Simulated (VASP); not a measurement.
# TiS2 (P-3m1): band edges, masses and strain, part 3 of 3

Wanted: where the band edges of TiS2 lie, how heavy the carriers are and how strain moves the gap. The start is a cell from a database of measured crystal structures.

VASP 6.6.1, plane waves and PAW; the level of theory is named at each step.

Still holding for the runs below: This run has no spin polarisation, although Ti can carry a moment.

So far. Step 3 (Bands on a dense mesh): Of the bands kept, 3 cross the Fermi level on this path. Step 5 (Orbitals for bands with HSE06): The run ends at a pressure of 1.01 GPa, with forces up to 0.015 eV/Å.

The database entry behind the starting cell is an old determination (1949), so it need not match the best structure at ambient conditions.

### 6. Bands with HSE06

This step: HSE06, no spin polarisation; plane waves and PAW (Ti_sv, S) (VASP 6.6.1).

A quarter of screened exact exchange corrects much of the semilocal gap error; its cost forces a coarser mesh.

The input, INCAR:

```
SYSTEM = TiS2
PREC = Accurate
ENCUT = 400
EDIFF = 1E-06
NELM = 100
ISMEAR = 0
SIGMA = 0.02
LREAL = .FALSE.
ALGO = Normal
LHFCALC = .TRUE.
AEXX = 0.25
GGA = PE
HFSCREEN = 0.2
LASPH = .TRUE.
NBANDS = 18
PRECFOCK = Fast
LORBIT = 11
LWAVE = .FALSE.
LCHARG = .FALSE.
KPAR = 4
ISIF = 2
```

The input, POSCAR:

```
TiS2
1.0
    3.4120001400      0.0000000000      0.0000000000
   -1.7060000700      2.9548787990      0.0000000000
    0.0000000000      0.0000000000      5.6950000000
Ti S
1 2
Direct
    0.0000000000      0.0000000000      0.0000000000
    0.3333333330      0.6666666670      0.2482062138
    0.6666666670      0.3333333330      0.7517937862
```

The input, KPOINTS:

```
Automatic mesh
0
Gamma
6 6 4
0 0 0
```

The input, KPOINTS_OPT:

```
Line mode
8
Line-mode
Reciprocal
  0.00000000   0.00000000   0.00000000 GAMMA
  0.50000000   0.00000000   0.00000000 M

  0.50000000   0.00000000   0.00000000 M
  0.33333333   0.33333333   0.00000000 K

  0.33333333   0.33333333   0.00000000 K
  0.00000000   0.00000000   0.00000000 GAMMA

  0.00000000   0.00000000   0.00000000 GAMMA
  0.00000000   0.00000000   0.50000000 A

  0.00000000   0.00000000   0.50000000 A
  0.50000000   0.00000000   0.50000000 L

  0.50000000   0.00000000   0.50000000 L
  0.33333333   0.33333333   0.50000000 H

  0.33333333   0.33333333   0.50000000 H
  0.00000000   0.00000000   0.50000000 A

  0.50000000   0.00000000   0.50000000 L
  0.50000000   0.00000000   0.00000000 M

  0.33333333   0.33333333   0.00000000 K
  0.33333333   0.33333333   0.50000000 H
```

PAW data sets: Ti_sv and S (PBE family, release 64).

The WAVECAR or CHGCAR of an earlier step is read.

Command:

```console
$ mpirun -np 4 vasp_std
```

The log of the run:

```text
[banner, memory and clock lines left out]
running    4 mpi-ranks, on    1 nodes
 distrk:  each k-point on    1 cores,    4 groups
 distr:  one band on    1 cores,    1 groups

 POSCAR found type information on POSCAR TiS
 POSCAR found :  2 types and       3 ions
 LDA part: xc-table for (Slater+PW92), standard interpolation
 found WAVECAR, reading the header
 POSCAR, INCAR and KPOINTS ok, starting setup
 FFT: planning ... GRIDC
 FFT: planning ... GRID_SOFT
 FFT: planning ... GRID
 reading WAVECAR
 the WAVECAR file was read successfully
 initial charge from wavefunction
 entering main loop
       N       E                     dE             d eps       ncg     rms          rms(c)
DAV:   1    -0.244384329972E+02   -0.24438E+02   -0.23084E+00   868   0.987E+00    0.325E+00
DAV:   2    -0.242370416079E+02    0.20139E+00   -0.11626E+00   886   0.119E+01    0.181E+00
DAV:   3    -0.242680597060E+02   -0.31018E-01   -0.42893E-02   914   0.251E+00    0.992E-01
DAV:   4    -0.242653240305E+02    0.27357E-02   -0.47479E-02  1102   0.181E+00    0.509E-01
DAV:   5    -0.242645750341E+02    0.74900E-03   -0.82510E-03   894   0.112E+00    0.280E-01
DAV:   6    -0.242649477154E+02   -0.37268E-03   -0.10256E-03  1116   0.219E-01    0.169E-01
DAV:   7    -0.242648820790E+02    0.65636E-04   -0.52092E-04   950   0.267E-01    0.800E-02
DAV:   8    -0.242649003540E+02   -0.18275E-04   -0.19415E-05   990   0.488E-02    0.470E-02
DAV:   9    -0.242649032757E+02   -0.29217E-05   -0.22607E-05  1208   0.382E-02    0.296E-02
DAV:  10    -0.242649049549E+02   -0.16792E-05   -0.52747E-06   938   0.288E-02    0.147E-02
DAV:  11    -0.242649061559E+02   -0.12010E-05   -0.71198E-07   538   0.785E-03    0.819E-03
DAV:  12    -0.242649066941E+02   -0.53819E-06   -0.39504E-07   484   0.743E-03
   1 F= -.24264907E+02 E0= -.24264907E+02  d E =-.400314E-90
 Start KPOINTS_OPT (optional k-point list driver)
k-point batch [1-24\72]
       N       E                     dE             ncg
DAV:   1    -0.209024817860E+04   -0.14947E+05      864
DAV:   2    -0.712954459995E+04   -0.50393E+04      946
DAV:   3    -0.766331255065E+04   -0.53377E+03     1208
DAV:   4    -0.769300094537E+04   -0.29688E+02     1084
DAV:   5    -0.769402181803E+04   -0.10209E+01     1270
DAV:   6    -0.769405228384E+04   -0.30466E-01     1282
DAV:   7    -0.769405287109E+04   -0.58725E-03     1298
DAV:   8    -0.769405288290E+04   -0.11803E-04      994
DAV:   9    -0.769405288320E+04   -0.30339E-06      700
[...]
k-point batch [49-72\72]
       N       E                     dE             ncg
DAV:   1    -0.229204213019E+04   -0.19211E+05      864
DAV:   2    -0.718663553785E+04   -0.48946E+04      888
DAV:   3    -0.771041771988E+04   -0.52378E+03     1140
DAV:   4    -0.774821533298E+04   -0.37798E+02     1160
DAV:   5    -0.774951907055E+04   -0.13037E+01     1262
DAV:   6    -0.774955322780E+04   -0.34157E-01     1242
DAV:   7    -0.774955404841E+04   -0.82061E-03     1278
DAV:   8    -0.774955406641E+04   -0.17999E-04     1064
DAV:   9    -0.774955406681E+04   -0.39355E-06      742
```

It took 13 min on 4 MPI ranks of Intel Xeon Platinum 8559C (Emerald Rapids), shared host; peak memory 1.2 GiB.

Parts of OUTCAR (step 6):

```text
   k-points           NKPTS =     24   k-points in BZ     NKDIM =    144   number of bands    NBANDS=     18

   NELECT =      24.0000    total number of electrons

  exchange ACFDT corr.  =         0.00000000  see jH, gK, PRB 81, 115126

 E-fermi :   5.4192

 k-point     1 :       0.0000    0.0000    0.0000
  band No.  band energies     occupation
    ...
      8       1.7490      2.00000
      9       1.7490      2.00000
     10       4.9775      2.00000
     11       5.1107      2.00000
     12       5.1107      2.00000
     13       6.2695      0.00000
     14       6.2695      0.00000
     15       6.8668      0.00000
     16       9.3405      0.00000
     17       9.3405      0.00000
    ...

  Total       -0.3679814     -0.3679814     -0.2666711      0.0000000      0.0000000      0.0000000
  in kB      -10.2681928    -10.2681928     -7.4412204      0.0000000      0.0000000      0.0000000
  external PRESSURE =      -9.3258687 kB  Pullay stress =       0.0000000 kB

 POSITION                                       TOTAL-FORCE (eV/Angst)
 -----------------------------------------------------------------------------------
      0.00000      0.00000      0.00000         0.000000      0.000000      0.000000
     -0.00000      1.96992      1.41353        -0.000000      0.000000     -0.373685
      1.70600      0.98496      4.28147        -0.000000      0.000000      0.373685
 -----------------------------------------------------------------------------------
    total drift:                               -0.000000     -0.000000      0.000001

  FREE ENERGIE OF THE ION-ELECTRON SYSTEM (eV)
  ---------------------------------------------------
  free  energy   TOTEN  =       -24.2649066941 eV

  energy  without entropy=      -24.2649066941  energy(sigma->0) =      -24.26490669

[... 7 parts as in an earlier step ...]

[... 9 further parts left out ...]
```

The PAW data sets were made with PBE, which is usual practice but a small mismatch for other functionals.

Numbers from this step:

```yaml
scf_cycles: 12
free_energy_toten: -24.26 eV
fermi_energy: 5.419 eV
pressure: -0.9326 GPa
metallic: no
least_gap_on_mesh_and_path: 0.5911 eV
least_direct_gap_on_mesh_and_path: 1.159 eV
valence_top_at_k: 0, 0, 0
conduction_bottom_at_k: 0.5, 0, 0.5
least_direct_gap_at_k: 0, 0, 0
```

The electronic bands at the labelled points (eV, zero at the valence-band top; v1 is the highest filled band, c1 the lowest empty one):

```tsv
point	v4	v3	v2	v1	c1	c2	c3	c4
Γ	-3.36	-0.13	0.00	0.00	1.16	1.16	1.76	4.23
0.57 of the way	-3.83	-3.16	-1.60	-1.28	1.06	2.36	2.66	4.20
M	-3.35	-3.20	-3.06	-1.92	0.84	2.42	2.92	4.47
0.57 of the way	-3.60	-3.38	-3.10	-2.68	1.77	2.47	2.78	3.81
K	-4.73	-3.10	-3.10	-2.80	2.02	2.70	2.70	3.65
0.43 of the way	-4.28	-3.26	-2.68	-1.41	1.56	2.44	2.75	3.40
Γ	-3.36	-0.13	0.00	0.00	1.16	1.16	1.76	4.23
0.57 of the way	-3.33	-1.61	-0.11	-0.11	1.15	1.15	2.23	4.43
A	-3.32	-2.74	-0.18	-0.18	1.14	1.14	2.38	4.55
0.43 of the way	-3.21	-2.72	-1.60	-1.27	1.20	2.26	2.88	3.51
L	-3.38	-3.30	-1.58	-1.56	0.59	2.41	2.88	4.16
0.57 of the way	-3.55	-3.50	-2.69	-2.11	1.48	2.51	2.63	3.86
H	-4.47	-3.51	-2.65	-2.65	2.05	2.39	2.39	4.36
0.57 of the way	-3.32	-2.60	-2.02	-1.54	1.67	1.98	2.98	3.58
A	-3.32	-2.74	-0.18	-0.18	1.14	1.14	2.38	4.55
jump to L	-3.38	-3.30	-1.58	-1.56	0.59	2.41	2.88	4.16
0.43 of the way	-3.37	-3.32	-2.05	-1.71	0.72	2.41	2.89	4.34
M	-3.35	-3.20	-3.06	-1.92	0.84	2.42	2.92	4.47
jump to K	-4.73	-3.10	-3.10	-2.80	2.02	2.70	2.70	3.65
0.57 of the way	-4.70	-3.19	-2.81	-2.81	2.04	2.49	2.49	4.08
H	-4.47	-3.51	-2.65	-2.65	2.05	2.39	2.39	4.36
```

Of the projections kept (Ti, S), the largest for each band there; the rest of the weight can lie on other orbitals:

```tsv
point	v4	v3	v2	v1	c1	c2	c3	c4
Γ	Ti 0.53	S 0.98	S 0.96	S 0.96	Ti 1.00	Ti 1.00	Ti 0.93	Ti 0.61
M	S 0.60	Ti 0.50	S 0.92	S 0.91	Ti 0.86	Ti 1.00	Ti 0.96	Ti 0.84
K	S 0.66	S 0.72	S 0.72	S 0.87	Ti 0.98	Ti 0.88	Ti 0.88	Ti 0.86
Γ	Ti 0.53	S 0.98	S 0.96	S 0.96	Ti 1.00	Ti 1.00	Ti 0.93	Ti 0.61
A	Ti 0.55	S 0.97	S 0.97	S 0.97	Ti 1.00	Ti 1.00	Ti 0.83	Ti 0.60
L	S 0.53	S 0.61	S 0.90	S 0.92	Ti 0.92	Ti 1.00	Ti 0.97	Ti 0.73
```

The electronic bands as a text plot (rows in eV, shown from -6.1 to 3.4 only):

```
    3.2 |                +
    2.8 |    +++++++++++++           +++++++++   ++++++  +++++
    2.4 |   +++++++++ ++ ++++    ++++ +++++++++++      ++++++ +++
    2.0 | ++        ++++  ++++ ++    +         ++++++        ++++
    1.6 |++        +    +++++++              ++    ++++
    1.2 |+++++    +          ++++++++++                ++
    0.8 |     ++++                     +++ ++             +++
    0.4 |                                 +              +
    0.0 |**                  *****
   -0.4 | **                ** *  ***                  **
   -0.8 | ***             ** *      **                 *
   -1.2 |   **              *   *     *              **
   -1.6 |  * *           *           ********      ****  **
   -1.9 |     ****      * ***    *   *      **   ** ***   ***
   -2.3 |         *   **            *         * *      *
   -2.7 |   *  *  ****   ***      **  *      ********   *  ******
   -3.1 |  ***************  **   ************    ***************
   -3.5 |**     ****  *** ** ****   *    **********      ****   *
   -3.9 |  *** *    *   *   *         *       * *   ****
   -4.3 |    ******   ** ***       *** *       *     ****   *   *
   -4.7 |    *     *******       **   *            **     ** ***
   -5.1 |     *      **** **           *************     *     **
   -5.5 |   *      **       *   *       *    **
   -5.9 |***   ****          ***         ****            ****
         Γ      M    K        Γ   A       L    H       A|L M|K  H
```

Force by atom:

```tsv
atom	x (eV/Å)	y (eV/Å)	z (eV/Å)	size
Ti1	0.000	0.000	0.000	0.000
S2	0.000	0.000	-0.374	0.374
S3	0.000	0.000	0.374	0.374
```

At this level the gap is 0.59 eV. The largest force, 0.37 eV/Å, shows that the atoms would still move at this level, mesh and basis.

### 7. Results

```
gap, PBE                               : none
gap with spin-orbit coupling           : none
gap, HSE06 without spin-orbit coupling : 0.591 eV
```

In words: At this level the bands overlap or touch. HSE06, on a coarser mesh, gives 0.59 eV, a gap that the semilocal functional misses. Masses were not obtained, since there is no gap at this level. The strain response was not obtained, since there is no gap at this level.

[Lines on the potential files, build, host, timing and source positions are cut from VASP's logs without a mark.]

[Logs are printed without paths, hosts, clocks, repeated set-up lines and the standing remarks that a program may print on its own settings, such as how far it seeks lower states.]

[Hosts, paths, dates, database ids (printed as entryN), source tags and the programs' standing remarks are cut or masked in the printed files.]

[In band tables of VASP the shares of atoms and orbitals are scaled to a sum of 1 inside the atoms' spheres.]

[Gaps and slopes under strain along one axis are those of the sampled path and mesh points; where strain splits equal valleys, another of them can be the edge.]
